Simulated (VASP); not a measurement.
# MgZn3 (P-6m2) in VASP: single point with PBEsol

Aim: the single point of MgZn3 with PBEsol.

All numbers are computed with VASP 6.6.1; they aren't measurements. Logs are shortened: lines on timing, memory, paths and dates and some standing lists are left out, and cuts for length are marked.

## Step 1: The cell of the first run

It takes space group P-6m2 (No. 187, hexagonal). Conventional cell: a = 2.977 Å, b = 2.977 Å, c = 8.779 Å, α = 90.00°, β = 90.00°, γ = 120.00°. Within 3.8 Å of Mg (site symmetry -6m2) lie 6 Zn at 2.86 Å and 6 Mg at 2.98 Å. Within 3.6 Å of Zn (site symmetry -6m2) lie 12 Zn at 2.72 to 2.98 Å. Zn (site symmetry 3m) has 9 Zn at 2.72 to 2.98 Å and 3 Mg at 2.86 Å within 3.6 Å.

## Step 2: Single point, PBEsol

Contents of INCAR:

```
PREC     = Accurate       # precision mode
ENCUT    = 520            # plane-wave cutoff, eV
EDIFF    = 1E-7           # SCF threshold, eV
ISMEAR   = -1             # smearing method
SIGMA    = 0.1            # smearing width, eV
LREAL    = F              # projectors in reciprocal space
LASPH    = T              # aspherical terms in the spheres
NELM     = 60             # most SCF steps
ALGO     = Normal         # electronic algorithm
ISIF     = 2              # what is computed and relaxed
LWAVE    = F              # write WAVECAR
LCHARG   = F              # write CHGCAR
GGA      = PS             # functional
NBANDS   = 27             # bands
```

Contents of KPOINTS:

```
Automatic mesh
0
Gamma
  10 10 3
```

Contents of POSCAR:

```
MgZn3
1.0
    2.9772100000      0.0000000000      0.0000000000
   -1.4886050000      2.5783390000      0.0000000000
    0.0000000000      0.0000000000      8.7786030000
Mg Zn
1 3
Direct
    0.6666666667      0.3333333333      0.5000000000
    0.6666666667      0.3333333333      0.0000000000
    0.0000000000      0.0000000000      0.7598330000
    0.0000000000      0.0000000000      0.2401670000
```

Potentials or basis: VASP PAW PBE potentials, release 64 (Mg, Zn).

On the command line:

```
$ cat potpaw_PBE.64/Mg/POTCAR potpaw_PBE.64/Zn/POTCAR > POTCAR
$ mpirun -np 1 vasp_std > vasp.out
```

OUTCAR:

```text
PREC = Accurate
   ENCUT = 520
   EDIFF = 1E-7
   ISMEAR = -1
   LREAL = F
   LASPH = T
   NELM = 60
   ISIF = 2
   GGA = PS

 ion  position               nearest neighbor table
   1  0.667  0.333  0.500-   3 2.86   4 2.86   3 2.86   4 2.86   3 2.86   4 2.86
   2  0.667  0.333  0.000-   3 2.72   4 2.72   3 2.72   4 2.72   3 2.72   4 2.72
   3  0.000  0.000  0.760-   2 2.72   2 2.72   2 2.72   1 2.86   1 2.86   1 2.86
   4  0.000  0.000  0.240-   2 2.72   2 2.72   2 2.72   1 2.86   1 2.86   1 2.86

  LATTYP: Found a hexagonal cell.
 ALAT       =     2.9772100000
 C/A-ratio  =     2.9486005354

  Lattice vectors:

 A1 = (   2.9772100000,   0.0000000000,   0.0000000000)
 A2 = (  -1.4886050000,   2.5783390000,   0.0000000000)
 A3 = (   0.0000000000,   0.0000000000,   8.7786030000)

Analysis of symmetry for initial positions (statically):
=====================================================================
 Subroutine PRICEL returns:
 Original cell was already a primitive cell.

 Routine SETGRP: Setting up the symmetry group for a
 hexagonal supercell.

 Subroutine GETGRP returns: Found 12 space group operations
 (whereof 12 operations were pure point group operations)
 out of a pool of 24 trial point group operations.

The static configuration has the point symmetry D_3h.

Analysis of symmetry for dynamics (positions and initial velocities):
=====================================================================
 Subroutine PRICEL returns:
 Original cell was already a primitive cell.

 Routine SETGRP: Setting up the symmetry group for a
 hexagonal supercell.

 Subroutine GETGRP returns: Found 12 space group operations
 (whereof 12 operations were pure point group operations)
 out of a pool of 24 trial point group operations.

The dynamic configuration has the point symmetry D_3h.

 Subroutine INISYM returns: Found 12 space group operations
 (whereof 12 operations are pure point group operations),
 and found     1 'primitive' translations

----------------------------------------------------------------------------------------

                                     Primitive cell

  volume of cell :      67.3868

  direct lattice vectors                    reciprocal lattice vectors
     2.977210000  0.000000000  0.000000000     0.335884939  0.193923297  0.000000000
    -1.488605000  2.578339000  0.000000000     0.000000000  0.387846594  0.000000000
     0.000000000  0.000000000  8.778603000     0.000000000  0.000000000  0.113913341

  length of vectors
     2.977210000  2.977209574  8.778603000     0.387846539  0.387846594  0.113913341

  position of ions in fractional coordinates (direct lattice)
     0.666666667  0.333333333  0.500000000
     0.666666667  0.333333333  0.000000000
     0.000000000  0.000000000  0.759833000
     0.000000000  0.000000000  0.240167000

  ion indices of the primitive-cell ions
   primitive index   ion index
                 1           1
                 2           2
                 3           3
                 4           4

----------------------------------------------------------------------------------------

 KPOINTS: Automatic mesh

Automatic generation of k-mesh.
 Grid dimensions read from file:
 generate k-points for:   10   10    3

 Generating k-lattice:

  Cartesian coordinates                     Fractional coordinates (reciprocal lattice)
     0.033588494  0.019392330  0.000000000     0.100000000  0.000000000  0.000000000
     0.000000000  0.038784659  0.000000000     0.000000000  0.100000000  0.000000000
     0.000000000  0.000000000  0.037971114     0.000000000  0.000000000  0.333333333

  Length of vectors
     0.038784654  0.038784659  0.037971114

  Shift w.r.t. Gamma in fractional coordinates (k-lattice)
     0.000000000  0.000000000  0.000000000

 Subroutine IBZKPT returns following result:
 ===========================================

 Found     28 irreducible k-points:

 Following reciprocal coordinates:
            Coordinates               Weight
  0.000000  0.000000  0.000000      1.000000
  0.100000  0.000000  0.000000      6.000000
  0.200000  0.000000  0.000000      6.000000
  0.300000 -0.000000  0.000000      6.000000
  0.400000  0.000000  0.000000      6.000000
  0.500000  0.000000  0.000000      3.000000
[... 16 lines left out ...]
  0.300000  0.100000  0.333333     24.000000
  0.400000  0.100000  0.333333     24.000000
 [... further k-points ...]
   k-points           NKPTS =     28   k-points in BZ     NKDIM =     28   number of bands    NBANDS=     27
   number of dos      NEDOS =    301   number of ions     NIONS =      4
   total plane-waves  NPLWV =  40320
   dimension x,y,z NGX =    24 NGY =   24 NGZ =   70
   dimension x,y,z NGXF=    48 NGYF=   48 NGZF=  140
   ions per type =               1   3
   NGX,Y,Z   is equivalent  to a cutoff of  13.40, 13.40, 13.26 a.u.
   NGXF,Y,Z  is equivalent  to a cutoff of  26.80, 26.80, 26.51 a.u.
 SYSTEM =  unknown system
   PREC   = accura    normal or accurate (medium, high low for compatibility)
   ISTART =      0    job   : 0-new  1-cont  2-samecut
   ICHARG =      2    charge: 1-file 2-atom 10-const
   ISPIN  =      1    spin polarized calculation?
   LNONCOLLINEAR =      F non collinear calculations
   LSORBIT =      F    spin-orbit coupling
   LASPH  =      T    aspherical Exc in radial PAW
   ENCUT  =  520.0 eV  38.22 Ry    6.18 a.u.   5.54  5.54 16.32*2*pi/ulx,y,z
   NELM   =     60;   NELMIN=  2; NELMDL= -5     # of ELM steps
   EDIFF  = 0.1E-06   stopping-criterion for ELM
   LREAL  =      F    real-space projection
   EDIFFG = 0.1E-05   stopping-criterion for IOM
   NSW    =      0    number of steps for IOM
   IBRION =     -1    ionic relax: 0-MD 1-quasi-New 2-CG
   NFREE  =      0    steps in history (QN), initial steepest desc. (CG)
   ISIF   =      2    stress and relaxation
   ISYM   =      2    0-nonsym 1-usesym 2-fastsym
   POTIM  = 0.5000    time-step for ionic-motion
   TEBEG  =    0.0;   TEEND  =   0.0 temperature during run
   PSTRESS=    0.0 pullay stress
   NELECT =      38.0000    total number of electrons
   NUPDOWN=      -1.0000    fix difference up-down
   EMIN   =  10.00;   EMAX   =-10.00  energy-range for DOS
   EFERMI =   0.00;   METHOD = LEGACY
   ISMEAR =    -1;   SIGMA  =   0.10  broadening in eV -4-tet -1-fermi 0-gaus
   EFERMI_NEDOS =   21; number of points for ismear=-14 and -15
   IALGO  =     38    algorithm
   IMIX   =      4    mixing-type and parameters
     AMIX     =   0.40;   BMIX     =  1.00
     AMIX_MAG =   1.60;   BMIX_MAG =  1.00
  volume/ion in A,a.u.               =      16.85       113.69
  Fermi-wavevector in a.u.,A,eV,Ry     =   1.352522  2.555896 24.889359  1.829316
  Thomas-Fermi vector in A             =   2.479854
   LORBIT       =      0    0 simple, 1 ext, 2 COOP (PROOUT), +10 PAW based schemes
   GGA     = PS    functional components
   LHFCALC =     F    Hartree Fock is set to
   AEXX    =    0.0000 exact exchange contribution
   IVDW    =     0    specifies the selected vdW correction
   LEPSILON=     F    determine dielectric tensor
   LRPA    =     F    only Hartree local field effects (RPA)
 non-spin polarized calculation
  energy-cutoff  :      520.00
  volume of cell :       67.39
 maximum number of plane-waves:      1856
 NGX is ok and might be reduce to    24
   NGX = 11   NGY = 11   NGZ = 33

 number of electron      37.9999962 magnetization

 Free energy of the ion-electron system (eV)
  ---------------------------------------------------
  ext. energy  EPLUGINS =         0.00000000
  ---------------------------------------------------
  free energy    TOTEN  =        -6.29338519 eV

  energy without entropy =       -6.23907795  energy(sigma->0) =       -6.26623157

 E-fermi :   2.7847     XC(G=0): -10.7628

 val. band max:        2.7645949929   @ k =   0.5000   0.0000   0.3333
 cond. band min:       2.8038330676   @ k =   0.4000   0.0000   0.3333
 fundamental gap:      0.0392380747
 Fermi energy:         2.7847064919

 k-point     1 :       0.0000    0.0000    0.0000
  band No.  band energies     occupation
      1      -6.7019      2.00000
      2      -5.1853      2.00000
      3      -5.1773      2.00000
      4      -4.6869      2.00000
      5      -4.6869      2.00000
      6      -4.6800      2.00000
[... 19 lines left out ...]
     26      16.0020      0.00000
     27      16.3026      0.00000

 k-point     2 :       0.1000    0.0000    0.0000
  band No.  band energies     occupation
      1      -6.4755      2.00000
      2      -5.1136      2.00000
      3      -5.0440      2.00000
      4      -4.7396      2.00000
      5      -4.7217      2.00000
      6      -4.6664      2.00000
[... 19 lines left out ...]
     26      13.9170      0.00000
     27      15.2335      0.00000

 k-point     3 :       0.2000    0.0000    0.0000
  band No.  band energies     occupation
      1      -5.8444      2.00000
      2      -5.0115      2.00000
      3      -4.8911      2.00000
      4      -4.8006      2.00000
      5      -4.7367      2.00000
      6      -4.6575      2.00000
[... 19 lines left out ...]
     26      12.8315      0.00000
     27      13.6976      0.00000

 k-point     4 :       0.3000   -0.0000    0.0000
  band No.  band energies     occupation
      1      -5.2310      2.00000
      2      -5.0072      2.00000
      3      -4.9999      2.00000
      4      -4.8059      2.00000
      5      -4.7604      2.00000
      6      -4.6825      2.00000
[... 19 lines left out ...]
     26      12.4695      0.00000
     27      12.6548      0.00000

 k-point     5 :       0.4000    0.0000    0.0000
  band No.  band energies     occupation
      1      -5.1626      2.00000
      2      -5.0997      2.00000
      3      -5.0585      2.00000
      4      -4.8318      2.00000
      5      -4.7806      2.00000
      6      -4.7135      2.00000
[... 19 lines left out ...]
     26      10.0772      0.00000
     27      11.6916      0.00000

 k-point     6 :       0.5000    0.0000    0.0000
  band No.  band energies     occupation
      1      -5.1704      2.00000
      2      -5.1374      2.00000
      3      -5.0886      2.00000
      4      -4.8609      2.00000
      5      -4.7839      2.00000
      6      -4.7263      2.00000
[... 444 lines left out ...]
      1      -5.9208      2.00000
      2      -5.0699      2.00000
      3      -5.0234      2.00000
      4      -4.7670      2.00000
      5      -4.7615      2.00000
      6      -4.6801      2.00000
[... 19 lines left out ...]
     26      13.5865      0.00000
     27      14.1078      0.00000

 k-point    22 :       0.2000    0.1000    0.3333
  band No.  band energies     occupation
      1      -5.2888      2.00000
      2      -4.9812      2.00000
      3      -4.9556      2.00000
      4      -4.7966      2.00000
      5      -4.7418      2.00000
      6      -4.6872      2.00000
[... 19 lines left out ...]
     26      10.7048      0.00000
     27      12.2035      0.00000

 k-point    23 :       0.3000    0.1000    0.3333
  band No.  band energies     occupation
      1      -5.1038      2.00000
      2      -5.0497      2.00000
      3      -4.9939      2.00000
      4      -4.7863      2.00000
      5      -4.7520      2.00000
      6      -4.7383      2.00000
[... 19 lines left out ...]
     26       9.6759      0.00000
     27      10.8104      0.00000

 k-point    24 :       0.4000    0.1000    0.3333
  band No.  band energies     occupation
      1      -5.1151      2.00000
      2      -5.1115      2.00000
      3      -5.0443      2.00000
      4      -4.8203      2.00000
      5      -4.7681      2.00000
      6      -4.7433      2.00000
[... 19 lines left out ...]
     26       9.5789      0.00000
     27      11.0229      0.00000

 [... further k-points ...]

------------------------ aborting loop because EDIFF is reached ----------------------------------------

  FORCE on cell =-STRESS in cart. coord.  units (eV):
  Direction    XX          YY          ZZ          XY          YZ          ZX
  --------------------------------------------------------------------------------------
  -------------------------------------------------------------------------------------
  Total       -1.1669945     -1.1669940     -1.7101822      0.0000000      0.0000000      0.0000000
  in kB      -27.7462619    -27.7462513    -40.6610019      0.0000000      0.0000000      0.0000000
  external PRESSURE =     -32.0511717 kB  Pullay stress =       0.0000000 kB

 VOLUME and BASIS-vectors are now :
 -----------------------------------------------------------------------------
  energy-cutoff  :      520.00
  volume of cell :       67.39
      direct lattice vectors                 reciprocal lattice vectors
     2.977210000  0.000000000  0.000000000     0.335884939  0.193923297  0.000000000
    -1.488605000  2.578339000  0.000000000     0.000000000  0.387846594  0.000000000
     0.000000000  0.000000000  8.778603000     0.000000000  0.000000000  0.113913341

 POSITION                                       TOTAL-FORCE (eV/Angst)
 -----------------------------------------------------------------------------------
      1.48861      0.85945      4.38930        -0.000000     -0.000000     -0.000000
      1.48861      0.85945      0.00000         0.000000      0.000000     -0.000000
      0.00000      0.00000      6.67027        -0.000000     -0.000000      0.209864
      0.00000      0.00000      2.10833        -0.000000     -0.000000     -0.209864
 -----------------------------------------------------------------------------------
    total drift:                               -0.000000      0.000003      0.000000

  FREE ENERGIE OF THE ION-ELECTRON SYSTEM (eV)
  ---------------------------------------------------
  free  energy   TOTEN  =        -6.2933851896 eV

  energy  without entropy=       -6.2390779538  energy(sigma->0) =       -6.26623157
```

It took 47 s on 1 thread of Intel Xeon Platinum 8488C (Sapphire Rapids), shared host; peak memory 0.21 GiB.

Results:

* Free energy: -6.2934 eV
* Pressure: -3.2 GPa
* Largest force: 0.210 eV/Å
* Band gap on the k mesh: zero (band 19 reaches 4.14 eV, above the bottom of band 20 at 1.70 eV)

Forces in eV/Å, atoms in the order of the input:
```
Mg   0.000  0.000  0.000
Zn   0.000  0.000  0.000
Zn   0.000  0.000  0.210
Zn   0.000  0.000 -0.210
```

Caveat: the PAW data sets were made with another functional, which shifts forces and pressure a little.
